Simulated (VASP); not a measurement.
# LaNi2P2: cell size against the level of theory

Which functional gives the lattice of LaNi2P2 as experiment finds it, and is a dearer one worth its cost? The levels: PBEsol, LDA, PBE, r2SCAN and PBEsol + D3(BJ). The start is a cell from a database of measured crystal structures.

Method: PBEsol, spin-polarised from a ferromagnetic start; plane waves and PAW (La, Ni, P), in the first sound run; inputs show where later runs differ, in VASP 6.6.1.

### 1. The structure

Before any relaxation, the start is as follows. The structure is tetragonal, space group I4/mmm (No. 139). The conventional cell has a = 4.007 Å, b = 4.007 Å, c = 9.632 Å, α = 90.00°, β = 90.00°, γ = 90.00°. La has 10 P at 3.07 to 3.62 Å and 8 Ni at 3.13 Å nearest. Nearest to Ni lie 4 P at 2.34 Å and 4 Ni at 2.83 Å and 4 La at 3.13 Å. Nearest to P lie 4 Ni at 2.34 Å and 1 P at 2.39 Å and 5 La at 3.07 to 3.62 Å. Farther neighbours are not listed.

### 2. Relaxation with PBEsol

Properties are meant for the cell that this level of theory prefers, so cell and atoms are relaxed first (ISIF = 3) until forces and stress are small; EDIFFG sets the threshold. PBEsol restores the gradient expansion of exchange and is tuned for the cells of solids.

INCAR reads:

```
SYSTEM = LaNi2P2
PREC = Accurate
ENCUT = 520
EDIFF = 1E-06
NELM = 150
ISMEAR = -1
SIGMA = 0.05
LREAL = .FALSE.
ALGO = Normal
GGA = PS
NBANDS = 31
ISPIN = 2
MAGMOM = 0 1 1 0 0
LASPH = .TRUE.
LMAXMIX = 6
AMIX = 0.2
BMIX = 1E-04
AMIX_MAG = 0.8
BMIX_MAG = 1E-04
LORBIT = 11
LWAVE = .FALSE.
LCHARG = .FALSE.
KPAR = 2
IBRION = 2
NSW = 60
ISIF = 3
EDIFFG = -0.01
```

POSCAR reads:

```
LaNi2P2
1.0
   -4.0070000000      0.0000000000      0.0000000000
    0.0000000000      4.0070000000      0.0000000000
    2.0035000000     -2.0035000000     -4.8160000000
La Ni P
1 2 2
Direct
    0.0000000000      0.0000000000      0.0000000000
    0.7500000000      0.2500000000      0.5000000000
    0.2500000000      0.7500000000      0.5000000000
    0.6240000000      0.6240000000      0.2480000000
    0.3760000000      0.3760000000      0.7520000000
```

KPOINTS reads:

```
Automatic mesh
0
Gamma
6 6 6
0 0 0
```

The projector-augmented-wave data sets are La, Ni and P (PBE family, release 64).

Run with:

```console
$ mpirun -np 2 vasp_std
```

Output:

```text
[banner, memory and clock lines left out]
running    2 mpi-ranks, on    1 nodes
 distrk:  each k-point on    1 cores,    2 groups
 distr:  one band on    1 cores,    1 groups

 POSCAR found type information on POSCAR LaNiP
 POSCAR found :  3 types and       5 ions
|                                                                             |
|               ----> ADVICE to this user running VASP <----                  |
|                                                                             |
|     You enforced a specific xc type in the INCAR file but a different       |
|     [... a line on the potential file left out ...]
|     I HOPE YOU KNOW WHAT YOU ARE DOING!                                     |
|                                                                             |

 LDA part: xc-table for (Slater+PW92), standard interpolation
 POSCAR, INCAR and KPOINTS ok, starting setup
 FFT: planning ... GRIDC
 FFT: planning ... GRID_SOFT
 FFT: planning ... GRID
 WAVECAR not read
 entering main loop
       N       E                     dE             d eps       ncg     rms          rms(c)
DAV:   1     0.289407581035E+03    0.28941E+03   -0.15999E+04  4032   0.188E+03
DAV:   2     0.543429576569E+01   -0.28397E+03   -0.25834E+03  3911   0.309E+02
DAV:   3    -0.355426163328E+02   -0.40977E+02   -0.37601E+02  4478   0.131E+02
DAV:   4    -0.392637505700E+02   -0.37211E+01   -0.36260E+01  6719   0.375E+01
DAV:   5    -0.394065169420E+02   -0.14277E+00   -0.14234E+00  5688   0.703E+00    0.273E+01
DAV:   6    -0.425613770716E+02   -0.31549E+01   -0.14201E+02  6488   0.146E+02    0.295E+01
DAV:   7    -0.353849712945E+02    0.71764E+01   -0.25278E+01  5663   0.706E+01    0.120E+01
DAV:   8    -0.344682908891E+02    0.91668E+00   -0.89402E+00  7162   0.275E+01    0.599E+00
DAV:   9    -0.345187329411E+02   -0.50442E-01   -0.20673E+00  6473   0.871E+00    0.257E+00
DAV:  10    -0.344773888317E+02    0.41344E-01   -0.18845E-01  6729   0.403E+00    0.140E+00
DAV:  11    -0.344619411287E+02    0.15448E-01   -0.46541E-02  6755   0.178E+00    0.752E-01
DAV:  12    -0.344602389346E+02    0.17022E-02   -0.15052E-02  7219   0.105E+00    0.344E-01
DAV:  13    -0.344607384494E+02   -0.49951E-03   -0.40184E-03  6835   0.448E-01    0.169E-01
DAV:  14    -0.344608327866E+02   -0.94337E-04   -0.73605E-04  6763   0.206E-01    0.103E-01
DAV:  15    -0.344609688295E+02   -0.13604E-03   -0.39982E-04  6289   0.118E-01    0.615E-02
DAV:  16    -0.344610253705E+02   -0.56541E-04   -0.16081E-04  6691   0.666E-02    0.386E-02
DAV:  17    -0.344610422103E+02   -0.16840E-04   -0.69329E-05  6684   0.553E-02    0.253E-02
DAV:  18    -0.344610552766E+02   -0.13066E-04   -0.74605E-05  6351   0.491E-02    0.101E-02
DAV:  19    -0.344610579922E+02   -0.27156E-05   -0.26553E-05  6229   0.250E-02    0.784E-03
DAV:  20    -0.344610578181E+02    0.17413E-06   -0.19798E-06  4630   0.116E-02
   1 F= -.34461058E+02 E0= -.34452597E+02  d E =-.344611E+02  mag=     0.0002
 curvature:   0.00 expect dE= 0.000E+00 dE for cont linesearch  0.000E+00
 trial: gam= 0.00000 g(F)=  0.663E-01 g(S)=  0.256E+00 ort = 0.000E+00 (trialstep = 0.100E+01)
 search vector abs. value=  0.322E+00
 bond charge predicted
       N       E                     dE             d eps       ncg     rms          rms(c)
DAV:   1    -0.390859410202E+02   -0.46249E+01   -0.63807E+01  4442   0.819E+01    0.220E+01
DAV:   2    -0.380550972858E+02    0.10308E+01   -0.56404E+01  6444   0.950E+01    0.132E+01
DAV:   3    -0.348878001332E+02    0.31673E+01   -0.93149E+00  5394   0.489E+01    0.440E+00
DAV:   4    -0.347233125680E+02    0.16449E+00   -0.45950E+00  6922   0.154E+01    0.476E+00
DAV:   5    -0.344907497338E+02    0.23256E+00   -0.12940E+00  6340   0.124E+01    0.108E+00
DAV:   6    -0.344899259863E+02    0.82375E-03   -0.11985E-01  5826   0.285E+00    0.939E-01
DAV:   7    -0.344814521207E+02    0.84739E-02   -0.15082E-02  6609   0.775E-01    0.521E-01
DAV:   8    -0.344808480491E+02    0.60407E-03   -0.52822E-03  6963   0.640E-01    0.198E-01
DAV:   9    -0.344810284041E+02   -0.18035E-03   -0.23532E-03  5467   0.388E-01    0.104E-01
DAV:  10    -0.344811324090E+02   -0.10400E-03   -0.43330E-04  6984   0.209E-01    0.788E-02
DAV:  11    -0.344811413619E+02   -0.89529E-05   -0.42567E-04  6379   0.240E-01    0.201E-02
DAV:  12    -0.344811611491E+02   -0.19787E-04   -0.11940E-04  6082   0.483E-02    0.206E-02
DAV:  13    -0.344811622988E+02   -0.11497E-05   -0.10064E-05  6265   0.246E-02    0.153E-02
DAV:  14    -0.344811649774E+02   -0.26786E-05   -0.90516E-06  5471   0.202E-02    0.905E-03
DAV:  15    -0.344811689553E+02   -0.39779E-05   -0.26996E-05  5254   0.248E-02    0.514E-03
DAV:  16    -0.344811691239E+02   -0.16859E-06   -0.30240E-06  4518   0.113E-02
   2 F= -.34481169E+02 E0= -.34475154E+02  d E =-.201113E-01  mag=    -0.0000
[... from here on, the cycles between the ionic steps are left out ...]
   3 F= -.34550730E+02 E0= -.34543644E+02  d E =-.896721E-01  mag=    -0.0000
   4 F= -.34550742E+02 E0= -.34543682E+02  d E =-.896840E-01  mag=    -0.0000
   5 F= -.34567221E+02 E0= -.34560753E+02  d E =-.164793E-01  mag=    -0.0000
   6 F= -.34571514E+02 E0= -.34565226E+02  d E =-.207723E-01  mag=    -0.0000
   7 F= -.34571588E+02 E0= -.34565307E+02  d E =-.208457E-01  mag=     0.0000
   8 F= -.34571587E+02 E0= -.34565306E+02  d E =-.208448E-01  mag=     0.0000
   9 F= -.34571694E+02 E0= -.34565274E+02  d E =-.107733E-03  mag=     0.0000
  10 F= -.34571767E+02 E0= -.34565398E+02  d E =-.180480E-03  mag=    -0.0000
 curvature:  -0.29 expect dE=-0.303E-04 dE for cont linesearch -0.389E-07
 trial: gam= 0.22209 g(F)=  0.466E-05 g(S)=  0.985E-04 ort =-0.820E-05 (trialstep = 0.995E+00)
 search vector abs. value=  0.125E-03
 bond charge predicted
       N       E                     dE             d eps       ncg     rms          rms(c)
DAV:   1    -0.345719953333E+02   -0.22780E-03   -0.74370E-03  4536   0.105E+00    0.943E-02
DAV:   2    -0.345719547068E+02    0.40627E-04   -0.51877E-04  5518   0.213E-01    0.713E-02
DAV:   3    -0.345718837174E+02    0.70989E-04   -0.89104E-05  6494   0.120E-01    0.493E-02
DAV:   4    -0.345718384403E+02    0.45277E-04   -0.96101E-05  6088   0.118E-01    0.921E-03
DAV:   5    -0.345718386603E+02   -0.21996E-06   -0.11915E-05  5303   0.313E-02    0.739E-03
DAV:   6    -0.345718381755E+02    0.48476E-06   -0.16138E-06  3984   0.138E-02
  11 F= -.34571838E+02 E0= -.34565422E+02  d E =-.710674E-04  mag=     0.0000
 trial-energy change:   -0.000071  1 .order   -0.000070   -0.000101   -0.000040
 step:   1.6386(harm=  1.6386)  dis= 0.00033  next Energy=   -34.571850 (dE=-0.830E-04)
 reached required accuracy - stopping structural energy minimisation
```

It took 7.6 min on 2 MPI ranks of Intel Xeon 6975P-C (Granite Rapids), shared host; peak memory 0.62 GiB; 14 min of CPU time.

The logs omit lines about the potential files and the build; timing stands in the text.

OUTCAR, selected parts (step 2):

```text
ion  position               nearest neighbor table
   1  0.000  0.000  0.000-   4 3.07   5 3.07   4 3.07   4 3.07   5 3.07   5 3.07   4 3.07   5 3.07
                             2 3.13   2 3.13   3 3.13   2 3.13   2 3.13   3 3.13   3 3.13   3 3.13
   2  0.750  0.250  0.500-   5 2.34   4 2.34   5 2.34   4 2.34   3 2.83   3 2.83   3 2.83   3 2.83
                             1 3.13   1 3.13   1 3.13   1 3.13
   3  0.250  0.750  0.500-   5 2.34   4 2.34   5 2.34   4 2.34   2 2.83   2 2.83   2 2.83   2 2.83
                             1 3.13   1 3.13   1 3.13   1 3.13
   4  0.624  0.624  0.248-   3 2.34   2 2.34   2 2.34   3 2.34   5 2.39   1 3.07   1 3.07   1 3.07
                             1 3.07
   5  0.376  0.376  0.752-   3 2.34   2 2.34   2 2.34   3 2.34   4 2.39   1 3.07   1 3.07   1 3.07
                             1 3.07

  LATTYP: Found a body centered tetragonal cell.
 ALAT       =     4.0070000000
 C/A-ratio  =     2.4037933616

 Subroutine GETGRP returns: Found 16 space group operations
 (whereof 16 operations were pure point group operations)

The static configuration has the point symmetry D_4h.

 Found     30 irreducible k-points:

   k-points           NKPTS =     30   k-points in BZ     NKDIM =     30   number of bands    NBANDS=     31

   dimension x,y,z NGX =    30 NGY =   30 NGZ =   42
   dimension x,y,z NGXF=    60 NGYF=   60 NGZF=   84

   ENCUT  =  520.0 eV  38.22 Ry    6.18 a.u.   7.45  7.45 10.39*2*pi/ulx,y,z

   NELECT =      41.0000    total number of electrons

 k-points in reciprocal lattice and weights: Automatic mesh
   0.00000000  0.00000000  0.00000000       0.005
   0.16666667  0.00000000  0.00000000       0.037
   0.33333333  0.00000000  0.00000000       0.037
   0.50000000  0.00000000  0.00000000       0.019
   0.16666667  0.16666667  0.00000000       0.037
   0.33333333  0.16666667  0.00000000       0.074
   0.50000000  0.16666667  0.00000000       0.074
  -0.33333333  0.16666667  0.00000000       0.074
  -0.16666667  0.16666667  0.00000000       0.019
[...]
0.16666667  0.16666667  0.33333333       0.019
   0.00000000  0.00000000  0.50000000       0.005

 average (electrostatic) potential at core
       1 -92.4585       2 -80.6455       3 -80.6455       4 -78.4175       5 -78.4175

 E-fermi :  10.6531

 spin component 1
 k-point     1 :       0.0000    0.0000    0.0000
  band No.  band energies     occupation
    ...
     16       8.9132      1.00000
     17       8.9132      1.00000
     18       9.0077      1.00000
     19       9.4889      1.00000
     20       9.7501      1.00000
     21      10.8850      0.00959
     22      10.8850      0.00959
     23      12.4776      0.00000
     24      13.5175      0.00000
     25      13.7021      0.00000
    ...

 k-point     2 :       0.1667    0.0000    0.0000
  band No.  band energies     occupation
    ...
     17       8.8561      1.00000
     18       8.9212      1.00000
     19       9.6018      1.00000
     20       9.9028      1.00000
     21      10.5837      0.80054
     22      11.1860      0.00002
     23      12.9029      0.00000
     24      13.4993      0.00000
     25      13.6202      0.00000
     26      13.7068      0.00000
    ...

 k-point     3 :       0.3333    0.0000    0.0000
  band No.  band energies     occupation
    ...
     16       8.5775      1.00000
     17       8.6038      1.00000
     18       8.8900      1.00000
     19       9.9041      1.00000
     20       9.9745      1.00000
     21      10.7902      0.06063
     22      12.1650      0.00000
     23      12.4338      0.00000
     24      13.3315      0.00000
     25      13.3800      0.00000
    ...

 k-point     4 :       0.5000    0.0000    0.0000
  band No.  band energies     occupation
    ...
     15       8.3325      1.00000
     16       8.4145      1.00000
     17       8.5516      1.00000
     18       8.8803      1.00000
     19       9.7904      1.00000
     20      10.7963      0.05404
     21      11.1812      0.00003
     22      11.3437      0.00000
     23      12.7834      0.00000
     24      13.0334      0.00000
    ...

 k-point     5 :       0.1667    0.1667    0.0000
  band No.  band energies     occupation
    ...
     17       8.8148      1.00000
     18       9.0573      1.00000
     19       9.8086      1.00000
     20       9.9246      1.00000
     21      10.3582      0.99726
     22      11.9145      0.00000
     23      12.9342      0.00000
     24      13.2745      0.00000
     25      13.4962      0.00000
     26      13.6103      0.00000
    ...

 k-point     6 :       0.3333    0.1667    0.0000
  band No.  band energies     occupation
    ...
     17       8.7217      1.00000
     18       9.0632      1.00000
     19       9.8885      1.00000
     20      10.1287      0.99997
     21      10.5547      0.87747
     22      11.6205      0.00000
     23      12.6525      0.00000
     24      13.2029      0.00000
     25      13.4356      0.00000
     26      13.5678      0.00000
    ...

  Total       -0.0485115     -0.0485115     -0.0102257      0.0000000      0.0000000      0.0000000
  in kB       -1.0424949     -1.0424949     -0.2197463      0.0000000      0.0000000      0.0000000
  external PRESSURE =      -0.7682454 kB  Pullay stress =       0.0000000 kB

  energy-cutoff  :      520.00
  volume of cell :       74.56
      direct lattice vectors                 reciprocal lattice vectors
    -3.968319081  0.000000000 -0.000000000    -0.251995865  0.000000000 -0.105609288
     0.000000000  3.968319081  0.000000000     0.000000000  0.251995865 -0.105609288
     1.984159541 -1.984159541 -4.734432055     0.000000000  0.000000000 -0.211218577

 POSITION                                       TOTAL-FORCE (eV/Angst)
 -----------------------------------------------------------------------------------
     -3.96832      0.00000     -0.00000        -0.000000      0.000000      0.000000
     -1.98416      0.00000     -2.36722         0.000000     -0.000000      0.000000
      0.00000      1.98416     -2.36722         0.000000      0.000000      0.000000
     -1.98416      1.98416     -1.23740         0.000000     -0.000000     -0.005883
      0.00000     -0.00000     -3.49703        -0.000000      0.000000      0.005883
 -----------------------------------------------------------------------------------
    total drift:                                0.000000      0.000000     -0.000000

  FREE ENERGIE OF THE ION-ELECTRON SYSTEM (eV)
  ---------------------------------------------------
  free  energy   TOTEN  =       -34.5718381755 eV

  energy  without entropy=      -34.5590063566  energy(sigma->0) =      -34.56542227

 reached required accuracy - stopping structural energy minimisation

 total charge
# of ion       s       p       d       f       tot
--------------------------------------------------
    1        2.033   5.640   0.844   0.179   8.696
    2        0.463   0.570   8.491   0.000   9.524
    3        0.463   0.570   8.491   0.000   9.524
    4        1.007   1.439   0.000   0.000   2.446
    5        1.007   1.439   0.000   0.000   2.446
--------------------------------------------------
tot          4.974   9.658  17.826   0.179  32.636

 magnetization (x)
# of ion       s       p       d       f       tot
--------------------------------------------------
    1        0.000  -0.000  -0.000   0.000   0.000
    2       -0.000   0.000   0.000   0.000  -0.000
    3       -0.000   0.000   0.000   0.000  -0.000
    4       -0.000   0.000   0.000   0.000   0.000
    5       -0.000   0.000   0.000   0.000   0.000
--------------------------------------------------
tot         -0.000   0.000   0.000   0.000  -0.000

[... 1 further part left out ...]
```

The moments of the start collapse, so the state is non-magnetic; other starts or orders were not tried. The k-mesh is coarse for a metal. The PAW data sets were made with PBE, which is usual practice but a small mismatch for other functionals. The run keeps the 16 symmetry operations of its start, so it cannot find a distortion of lower symmetry.

Step by step:

```
step  energy less that of the first step (eV)  largest force (eV/Å)  pressure (GPa)  volume (Å³)
   1                                   0.0000                0.8291           -6.16        77.33
   2                                  -0.0201                0.0215            8.13        70.86
   3                                  -0.0897                0.4463            0.78        73.78
   4                                  -0.0897                0.4369            0.96        73.71
   5                                  -0.1062                0.1891            0.44        74.07
   6                                  -0.1105                0.0192            0.24        74.35
   7                                  -0.1105                0.0019            0.34        74.38
   8                                  -0.1105                0.0104            0.25        74.40
   9                                  -0.1106                0.0177           -0.30        74.66
  10                                  -0.1107                0.0070           -0.06        74.56
  11                                  -0.1108                0.0059           -0.08        74.56
```

```
conventional cell, symmetrised  before  after  change
                         a (Å)   4.007  3.968  -1.0 %
                         b (Å)   4.007  3.968  -1.0 %
                         c (Å)   9.632  9.469  -1.7 %
              volume (Å³/atom)   15.47  14.91  -3.6 %
```

The atoms that moved most (Å, as changes of fractional coordinates times the final cell):

```
atom     dx     dy      dz  length
  P4  0.000  0.000  -0.063   0.063
  P5  0.000  0.000   0.063   0.063
```

The relaxed structure:

```xyz
5
Lattice="-3.9683 0.0000 0.0000 0.0000 3.9683 0.0000 1.9842 -1.9842 -4.7344" Properties=species:S:1:pos:R:3 pbc="T T T"
La    0.0000    0.0000    0.0000
Ni   -1.9842    0.0000   -2.3672
Ni    0.0000    1.9842   -2.3672
P    -1.9842    1.9842   -1.2374
P     0.0000    0.0000   -3.4970
```

Numbers from this step:

```yaml
electrons: 41
bands: 31
irreducible_k_points: 30
symmetry_operations: 16
free_energy_toten: -34.57 eV
energy_at_zero_smearing: -34.57 eV
fermi_energy: 10.65 eV
pressure: -0.07682 GPa
metallic: yes
scf_cycles_over_all_ionic_steps: 107
```

The spin moment in the PAW sphere vanishes on all atoms.

It ends with a largest force of 0.006 eV/Å and a pressure of -0.08 GPa. The volume lies -3.6 % from that of the database's start, which holds the thermal and zero-point expansion of its experiment. The conventional cell has a = 3.968 and c = 9.469 Å.

[end of part 1 of 3]

[Lines on the potential files, build, host, timing and source positions are cut from VASP's logs without a mark.]

[Logs are printed without paths, hosts, clocks, repeated set-up lines and the standing remarks that a program may print on its own settings, such as how far it seeks lower states.]

[Hosts, paths, dates, database ids (printed as entryN), source tags and the programs' standing remarks are cut or masked in the printed files.]

[A measured line is paired with the nearest computed mode of its activity, which favours agreement.]

[In band tables of VASP the shares of atoms and orbitals are scaled to a sum of 1 inside the atoms' spheres.]
